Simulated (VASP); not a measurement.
# AlPd (Fm-3m) in VASP: notebook

The runs below take AlPd through single point, relaxation of cell and atoms, with PBE.

Everything below comes from runs of VASP 6.6.1. Logs are shortened: lines on timing, memory, paths and dates and some standing lists are left out, and cuts for length are marked.

## 1. The cell of the first run

Symmetry: Fm-3m, No. 225, cubic system. Conventional cell: a = 4.874 Å, b = 4.874 Å, c = 4.874 Å, α = 90.00°, β = 90.00°, γ = 90.00°. Al (site symmetry m-3m) has 6 Pd at 2.44 Å within 3.2 Å. Within 3.2 Å of Pd (site symmetry m-3m) lie 6 Al at 2.44 Å.

The cell was generated, and may not be a known phase.

## 2. Single point, PBE

INCAR

```
SYSTEM = AlPd
PREC = Accurate ; ENCUT = 500
EDIFF = 1E-6 ; ISMEAR = 0
SIGMA = 0.1 ; LREAL = .FALSE.
LASPH = .TRUE. ; NELM = 120
ALGO = Normal ; ISIF = 2
LWAVE = .FALSE. ; LCHARG = .FALSE.
GGA = PE ; NBANDS = 14
GGA_COMPAT = .FALSE.
```

KPOINTS

```
regular mesh
0
G
  6 6 6
  0 0 0
```

POSCAR

```
AlPd
1.0
    0.0000000000      2.4367572000      2.4367572000
    2.4367572000      0.0000000000      2.4367572000
    2.4367572000      2.4367572000      0.0000000000
Al Pd
1 1
Direct
    0.5000000000      0.5000000000      0.5000000000
    0.0000000000      0.0000000000      0.0000000000
```

Potentials or basis: VASP PAW PBE potentials, release 64 (Al, Pd).

Command:

```bash
> cat potpaw_PBE.64/Al/POTCAR potpaw_PBE.64/Pd/POTCAR > POTCAR
> mpirun -np 1 vasp_std > vasp.out
```

OUTCAR:

```text
SYSTEM = AlPd
   PREC = Accurate
   ENCUT = 500
   EDIFF = 1E-6
   ISMEAR = 0
   LREAL = .FALSE.
   LASPH = .TRUE.
   NELM = 120
   ISIF = 2
   GGA = PE

 ion  position               nearest neighbor table
   1  0.500  0.500  0.500-   2 2.44   2 2.44   2 2.44   2 2.44   2 2.44   2 2.44
   2  0.000  0.000  0.000-   1 2.44   1 2.44   1 2.44   1 2.44   1 2.44   1 2.44

  LATTYP: Found a face centered cubic cell.
 ALAT       =     4.8735144000

  Lattice vectors:

 A1 = (   0.0000000000,   2.4367572000,   2.4367572000)
 A2 = (   2.4367572000,   0.0000000000,   2.4367572000)
 A3 = (   2.4367572000,   2.4367572000,   0.0000000000)

Analysis of symmetry for initial positions (statically):
=====================================================================
 Subroutine PRICEL returns:
 Original cell was already a primitive cell.

 Routine SETGRP: Setting up the symmetry group for a
 face centered cubic supercell.

 Subroutine GETGRP returns: Found 48 space group operations
 (whereof 48 operations were pure point group operations)
 out of a pool of 48 trial point group operations.

The static configuration has the point symmetry O_h .

Analysis of symmetry for dynamics (positions and initial velocities):
=====================================================================
 Subroutine PRICEL returns:
 Original cell was already a primitive cell.

 Routine SETGRP: Setting up the symmetry group for a
 face centered cubic supercell.

 Subroutine GETGRP returns: Found 48 space group operations
 (whereof 48 operations were pure point group operations)
 out of a pool of 48 trial point group operations.

The dynamic configuration has the point symmetry O_h .

 Subroutine INISYM returns: Found 48 space group operations
 (whereof 48 operations are pure point group operations),
 and found     1 'primitive' translations

----------------------------------------------------------------------------------------

                                     Primitive cell

  volume of cell :      28.9379

  direct lattice vectors                    reciprocal lattice vectors
     0.000000000  2.436757200  2.436757200    -0.205190735  0.205190735  0.205190735
     2.436757200  0.000000000  2.436757200     0.205190735 -0.205190735  0.205190735
     2.436757200  2.436757200  0.000000000     0.205190735  0.205190735 -0.205190735

  length of vectors
     3.446095080  3.446095080  3.446095080     0.355400778  0.355400778  0.355400778

  position of ions in fractional coordinates (direct lattice)
     0.500000000  0.500000000  0.500000000
     0.000000000  0.000000000  0.000000000

  ion indices of the primitive-cell ions
   primitive index   ion index
                 1           1
                 2           2

----------------------------------------------------------------------------------------

 KPOINTS: regular mesh

Automatic generation of k-mesh.
 Grid dimensions read from file:
 generate k-points for:    6    6    6

 Generating k-lattice:

  Cartesian coordinates                     Fractional coordinates (reciprocal lattice)
    -0.034198456  0.034198456  0.034198456     0.166666667  0.000000000  0.000000000
     0.034198456 -0.034198456  0.034198456     0.000000000  0.166666667  0.000000000
     0.034198456  0.034198456 -0.034198456     0.000000000  0.000000000  0.166666667

  Length of vectors
     0.059233463  0.059233463  0.059233463

  Shift w.r.t. Gamma in fractional coordinates (k-lattice)
     0.000000000  0.000000000  0.000000000

 Subroutine IBZKPT returns following result:
 ===========================================

 Found     16 irreducible k-points:

 Following reciprocal coordinates:
            Coordinates               Weight
  0.000000  0.000000  0.000000      1.000000
  0.166667  0.000000  0.000000      8.000000
  0.333333  0.000000  0.000000      8.000000
  0.500000  0.000000  0.000000      4.000000
  0.166667  0.166667  0.000000      6.000000
  0.333333  0.166667  0.000000     24.000000
[... 8 lines left out ...]
 -0.333333  0.333333  0.166667     24.000000
 -0.333333  0.500000  0.166667     12.000000
   k-points           NKPTS =     16   k-points in BZ     NKDIM =     16   number of bands    NBANDS=     14
   number of dos      NEDOS =    301   number of ions     NIONS =      2
   total plane-waves  NPLWV =  21952
   dimension x,y,z NGX =    28 NGY =   28 NGZ =   28
   dimension x,y,z NGXF=    56 NGYF=   56 NGZF=   56
   ions per type =               1   1
   NGX,Y,Z   is equivalent  to a cutoff of  13.51, 13.51, 13.51 a.u.
   NGXF,Y,Z  is equivalent  to a cutoff of  27.02, 27.02, 27.02 a.u.
 SYSTEM =  AlPd
   PREC   = accura    normal or accurate (medium, high low for compatibility)
   ISTART =      0    job   : 0-new  1-cont  2-samecut
   ICHARG =      2    charge: 1-file 2-atom 10-const
   ISPIN  =      1    spin polarized calculation?
   LNONCOLLINEAR =      F non collinear calculations
   LSORBIT =      F    spin-orbit coupling
   LASPH  =      T    aspherical Exc in radial PAW
   ENCUT  =  500.0 eV  36.75 Ry    6.06 a.u.   6.28  6.28  6.28*2*pi/ulx,y,z
   NELM   =    120;   NELMIN=  2; NELMDL= -5     # of ELM steps
   EDIFF  = 0.1E-05   stopping-criterion for ELM
   LREAL  =      F    real-space projection
   EDIFFG = 0.1E-04   stopping-criterion for IOM
   NSW    =      0    number of steps for IOM
   IBRION =     -1    ionic relax: 0-MD 1-quasi-New 2-CG
   NFREE  =      0    steps in history (QN), initial steepest desc. (CG)
   ISIF   =      2    stress and relaxation
   ISYM   =      2    0-nonsym 1-usesym 2-fastsym
   POTIM  = 0.5000    time-step for ionic-motion
   TEBEG  =    0.0;   TEEND  =   0.0 temperature during run
   PSTRESS=    0.0 pullay stress
   NELECT =      13.0000    total number of electrons
   NUPDOWN=      -1.0000    fix difference up-down
   EMIN   =  10.00;   EMAX   =-10.00  energy-range for DOS
   EFERMI =   0.00;   METHOD = LEGACY
   ISMEAR =     0;   SIGMA  =   0.10  broadening in eV -4-tet -1-fermi 0-gaus
   EFERMI_NEDOS =   21; number of points for ismear=-14 and -15
   IALGO  =     38    algorithm
   IMIX   =      4    mixing-type and parameters
     AMIX     =   0.40;   BMIX     =  1.00
     AMIX_MAG =   1.60;   BMIX_MAG =  1.00
  volume/ion in A,a.u.               =      14.47        97.64
  Fermi-wavevector in a.u.,A,eV,Ry     =   1.253816  2.369368 21.389089  1.572054
  Thomas-Fermi vector in A             =   2.387650
   LORBIT       =      0    0 simple, 1 ext, 2 COOP (PROOUT), +10 PAW based schemes
   GGA     = PE    functional components
   LHFCALC =     F    Hartree Fock is set to
   AEXX    =    0.0000 exact exchange contribution
   IVDW    =     0    specifies the selected vdW correction
   LEPSILON=     F    determine dielectric tensor
   LRPA    =     F    only Hartree local field effects (RPA)
 non-spin polarized calculation
 Gauss-broadening in eV      SIGMA  =   0.10
  energy-cutoff  :      500.00
  volume of cell :       28.94
 maximum number of plane-waves:       754
 NGX is ok and might be reduce to    28
   NGX = 13   NGY = 13   NGZ = 13

 number of electron      13.0000002 magnetization

 Free energy of the ion-electron system (eV)
  ---------------------------------------------------
  ext. energy  EPLUGINS =         0.00000000
  ---------------------------------------------------
  free energy    TOTEN  =        -9.46698047 eV

  energy without entropy =       -9.46029891  energy(sigma->0) =       -9.46363969

 E-fermi :  10.3003     XC(G=0): -11.8937

 val. band max:       10.2765911264   @ k =   0.5000   0.5000   0.0000
 cond. band min:      10.3430709318   @ k =   0.5000   0.3333   0.0000
 fundamental gap:      0.0664798055
 Fermi energy:        10.3002915461

 k-point     1 :       0.0000    0.0000    0.0000
  band No.  band energies     occupation
      1      -0.0195      2.00000
      2       5.9427      2.00000
      3       5.9427      2.00000
      4       5.9427      2.00000
      5       6.0470      2.00000
      6       6.0470      2.00000
      7      16.4638      0.00000
      8      16.4638      0.00000
      9      16.4638      0.00000
     10      20.2122      0.00000
     11      22.2012      0.00000
     12      22.2012      0.00000
     13      22.2012      0.00000
     14      26.3447      0.00000

 k-point     2 :       0.1667    0.0000    0.0000
  band No.  band energies     occupation
      1       0.5477      2.00000
      2       5.7382      2.00000
      3       5.8256      2.00000
      4       5.8256      2.00000
      5       6.2255      2.00000
      6       6.2255      2.00000
      7      14.3788      0.00000
      8      16.8444      0.00000
      9      16.8444      0.00000
     10      19.2861      0.00000
     11      21.7365      0.00000
     12      21.7365      0.00000
     13      23.1682      0.00000
     14      24.3189      0.00000

 k-point     3 :       0.3333    0.0000    0.0000
  band No.  band energies     occupation
      1       2.1018      2.00000
      2       5.2732      2.00000
      3       5.4702      2.00000
      4       5.4702      2.00000
      5       6.8065      2.00000
      6       6.8065      2.00000
      7      10.8795      0.00000
      8      17.3504      0.00000
      9      17.3504      0.00000
     10      18.0226      0.00000
     11      20.0112      0.00000
     12      20.0112      0.00000
     13      24.2752      0.00000
     14      24.7204      0.00000

 k-point     4 :       0.5000    0.0000    0.0000
  band No.  band energies     occupation
      1       3.5914      2.00000
      2       4.6919      2.00000
      3       5.3060      2.00000
      4       5.3060      2.00000
      5       7.1431      2.00000
      6       7.1431      2.00000
      7       9.0197      2.00000
      8      17.2901      0.00000
      9      17.2901      0.00000
     10      17.4626      0.00000
     11      19.4241      0.00000
     12      19.4241      0.00000
     13      24.7890      0.00000
     14      25.5634      0.00000

 k-point     5 :       0.1667    0.1667    0.0000
  band No.  band energies     occupation
      1       0.7229      2.00000
      2       5.6303      2.00000
      3       5.6457      2.00000
      4       6.1783      2.00000
      5       6.1970      2.00000
      6       6.1970      2.00000
      7      15.3932      0.00000
      8      15.3932      0.00000
      9      16.4411      0.00000
     10      19.1855      0.00000
     11      20.2139      0.00000
[... 140 lines left out ...]
 k-point    14 :       0.5000    0.3333    0.1667
  band No.  band energies     occupation
      1       3.0418      2.00000
      2       4.9673      2.00000
      3       5.2086      2.00000
      4       5.9008      2.00000
      5       6.9399      2.00000
      6       7.5615      2.00000
      7      11.4508      0.00000
      8      12.0111      0.00000
      9      14.5166      0.00000
     10      19.7271      0.00000
     11      19.9339      0.00000
     12      21.4078      0.00000
     13      24.4446      0.00000
     14      26.7504      0.00000

 k-point    15 :      -0.3333    0.3333    0.1667
  band No.  band energies     occupation
      1       3.7859      2.00000
      2       4.7253      2.00000
      3       5.4080      2.00000
      4       5.7839      2.00000
      5       7.2298      2.00000
      6       8.7519      2.00000
      7       8.9697      2.00000
      8      12.1624      0.00000
      9      13.0236      0.00000
     10      19.6448      0.00000
     11      20.9881      0.00000
     12      23.1607      0.00000
     13      24.0076      0.00000
     14      25.3941      0.00000

 k-point    16 :      -0.3333    0.5000    0.1667
  band No.  band energies     occupation
      1       3.4093      2.00000
      2       5.0466      2.00000
      3       5.7144      2.00000
      4       6.0074      2.00000
      5       7.4615      2.00000
      6       8.9589      2.00000
      7       9.8884      2.00000
      8      10.8746      0.00000
      9      11.5028      0.00000
     10      19.6900      0.00000
     11      20.0073      0.00000
     12      23.2379      0.00000
     13      25.5887      0.00000
     14      27.9189      0.00000

------------------------ aborting loop because EDIFF is reached ----------------------------------------

  FORCE on cell =-STRESS in cart. coord.  units (eV):
  Direction    XX          YY          ZZ          XY          YZ          ZX
  --------------------------------------------------------------------------------------
  -------------------------------------------------------------------------------------
  Total        4.4419750      4.4419750      4.4419750      0.0000000      0.0000000     -0.0000000
  in kB      245.9347626    245.9347626    245.9347626      0.0000000      0.0000000     -0.0000000
  external PRESSURE =     245.9347626 kB  Pullay stress =       0.0000000 kB

 VOLUME and BASIS-vectors are now :
 -----------------------------------------------------------------------------
  energy-cutoff  :      500.00
  volume of cell :       28.94
      direct lattice vectors                 reciprocal lattice vectors
     0.000000000  2.436757200  2.436757200    -0.205190735  0.205190735  0.205190735
     2.436757200  0.000000000  2.436757200     0.205190735 -0.205190735  0.205190735
     2.436757200  2.436757200  0.000000000     0.205190735  0.205190735 -0.205190735

 POSITION                                       TOTAL-FORCE (eV/Angst)
 -----------------------------------------------------------------------------------
      2.43676      2.43676      2.43676        -0.000000     -0.000000     -0.000000
      0.00000      0.00000      0.00000         0.000000      0.000000      0.000000
 -----------------------------------------------------------------------------------
    total drift:                               -0.000000     -0.000000      0.000000

  FREE ENERGIE OF THE ION-ELECTRON SYSTEM (eV)
  ---------------------------------------------------
  free  energy   TOTEN  =        -9.4669804717 eV

  energy  without entropy=       -9.4602989078  energy(sigma->0) =       -9.46363969
```

Run time: 7.1 s. Hardware: 1 thread of Intel Xeon Platinum 8259CL at 2.50GHz (Skylake/Cascade Lake), shared host; peak memory 0.15 GiB.

Results:

```
Free energy            : -9.4670 eV
Pressure               : 24.6 GPa
Band gap on the k mesh : zero (an odd number of electrons rules out a gap without spin polarisation)
```

Caveat: the k points lie up to 0.37 Å⁻¹ apart, too coarse for converged energies and pressures of a metal.

## 3. Single point, PBE

This run uses another cell than the first one, of 16.87 Å³/atom.

INCAR

```
SYSTEM = AlPd
ALGO = Normal
EDIFF = 1E-6
ENCUT = 500
GGA = PE
GGA_COMPAT = .FALSE.
ISIF = 2
ISMEAR = 0
LASPH = .TRUE.
LCHARG = .TRUE.
LELF = .TRUE.
LREAL = .FALSE.
LVHAR = .TRUE.
LWAVE = .FALSE.
NBANDS = 14
NELM = 120
PREC = Accurate
SIGMA = 0.1
```

KPOINTS

```
k-points
0
G
  6 6 6
  0 0 0
```

POSCAR

```
AlPd
1.0
    0.0000000000      2.5647403402      2.5647403402
    2.5647403402      0.0000000000      2.5647403402
    2.5647403402      2.5647403402      0.0000000000
Al Pd
1 1
Direct
    0.5000000000      0.5000000000      0.5000000000
    0.0000000000      0.0000000000      0.0000000000
```

Potentials or basis: VASP PAW PBE potentials, release 64 (Al, Pd).

Command:

```bash
> cat potpaw_PBE.64/Al/POTCAR potpaw_PBE.64/Pd/POTCAR > POTCAR
> mpirun -np 1 vasp_std > vasp.out
```

OUTCAR:

```text
SYSTEM = AlPd
   EDIFF = 1E-6
   ENCUT = 500
   GGA = PE
   ISIF = 2
   ISMEAR = 0
   LASPH = .TRUE.
   LREAL = .FALSE.
   NELM = 120
   PREC = Accurate

 ion  position               nearest neighbor table
   1  0.500  0.500  0.500-   2 2.56   2 2.56   2 2.56   2 2.56   2 2.56   2 2.56
   2  0.000  0.000  0.000-   1 2.56   1 2.56   1 2.56   1 2.56   1 2.56   1 2.56

  LATTYP: Found a face centered cubic cell.
 ALAT       =     5.1294806804

  Lattice vectors:

 A1 = (   0.0000000000,   2.5647403402,   2.5647403402)
 A2 = (   2.5647403402,   0.0000000000,   2.5647403402)
 A3 = (   2.5647403402,   2.5647403402,   0.0000000000)

Analysis of symmetry for initial positions (statically):
=====================================================================
 Subroutine PRICEL returns:
 Original cell was already a primitive cell.

 Routine SETGRP: Setting up the symmetry group for a
 face centered cubic supercell.

 Subroutine GETGRP returns: Found 48 space group operations
 (whereof 48 operations were pure point group operations)
 out of a pool of 48 trial point group operations.

[... 167 lines left out ...]
      5       4.6174      2.00000
      6       4.6174      2.00000
      7      13.6672      0.00000
      8      13.6672      0.00000
      9      13.6672      0.00000
     10      18.1278      0.00000
     11      19.1905      0.00000
     12      19.1905      0.00000
     13      19.1905      0.00000
     14      21.4914      0.00000
[... 241 lines left out ...]
      1       2.1346      2.00000
      2       3.8804      2.00000
      3       4.3850      2.00000
      4       4.5370      2.00000
      5       5.7332      2.00000
      6       7.0536      2.00000
      7       7.8083      2.00000
      8       8.7644      0.00000
      9       8.9876      0.00000
     10      16.5138      0.00000
     11      17.0067      0.00000
     12      20.4398      0.00000
     13      21.7560      0.00000
     14      24.7860      0.00000

------------------------ aborting loop because EDIFF is reached ----------------------------------------

  FORCE on cell =-STRESS in cart. coord.  units (eV):
  Direction    XX          YY          ZZ          XY          YZ          ZX
  --------------------------------------------------------------------------------------
  -------------------------------------------------------------------------------------
  Total        0.0406783      0.0406783      0.0406783      0.0000000     -0.0000000      0.0000000
  in kB        1.9315817      1.9315817      1.9315817      0.0000000     -0.0000000      0.0000000
  external PRESSURE =       1.9315817 kB  Pullay stress =       0.0000000 kB

 VOLUME and BASIS-vectors are now :
 -----------------------------------------------------------------------------
  energy-cutoff  :      500.00
  volume of cell :       33.74
      direct lattice vectors                 reciprocal lattice vectors
     0.000000000  2.564740340  2.564740340    -0.194951509  0.194951509  0.194951509
     2.564740340  0.000000000  2.564740340     0.194951509 -0.194951509  0.194951509
     2.564740340  2.564740340  0.000000000     0.194951509  0.194951509 -0.194951509

 POSITION                                       TOTAL-FORCE (eV/Angst)
 -----------------------------------------------------------------------------------
      2.56474      2.56474      2.56474         0.000000      0.000000      0.000000
      0.00000      0.00000      0.00000        -0.000000      0.000000     -0.000000
 -----------------------------------------------------------------------------------
    total drift:                               -0.000000     -0.000000      0.000000

  FREE ENERGIE OF THE ION-ELECTRON SYSTEM (eV)
  ---------------------------------------------------
  free  energy   TOTEN  =        -9.7902864133 eV

  energy  without entropy=       -9.7848609149  energy(sigma->0) =       -9.78757366
```

Wall time 7.2 s (1 thread of Intel Xeon Platinum 8259CL at 2.50GHz (Skylake/Cascade Lake), shared host); peak memory 0.15 GiB.

What came out:

```yaml
Free_energy: -9.7903 eV
Pressure: 0.2 GPa
Band_gap_on_the_k_mesh: zero (an odd number of electrons rules out a gap without spin polarisation)
```

Levels at points of the mesh, in eV from the Fermi level:
```tsv
k point	band 3	band 4	band 5	band 6	band 7	band 8	band 9	band 10
(0.00, 0.00, 0.00)	-3.60	-3.60	-3.57	-3.57	5.48	5.48	5.48	9.94
(0.50, 0.00, 0.00)	-4.20	-4.20	-2.70	-2.70	-1.23	6.68	6.68	6.81
(0.50, 0.50, 0.00)	-3.15	-2.99	-2.45	-2.45	-0.16	1.48	1.48	5.47
```

(Continued in part 2 of 2.)

The gap in the log of VASP goes by the Fermi energy; the results here count the filled bands.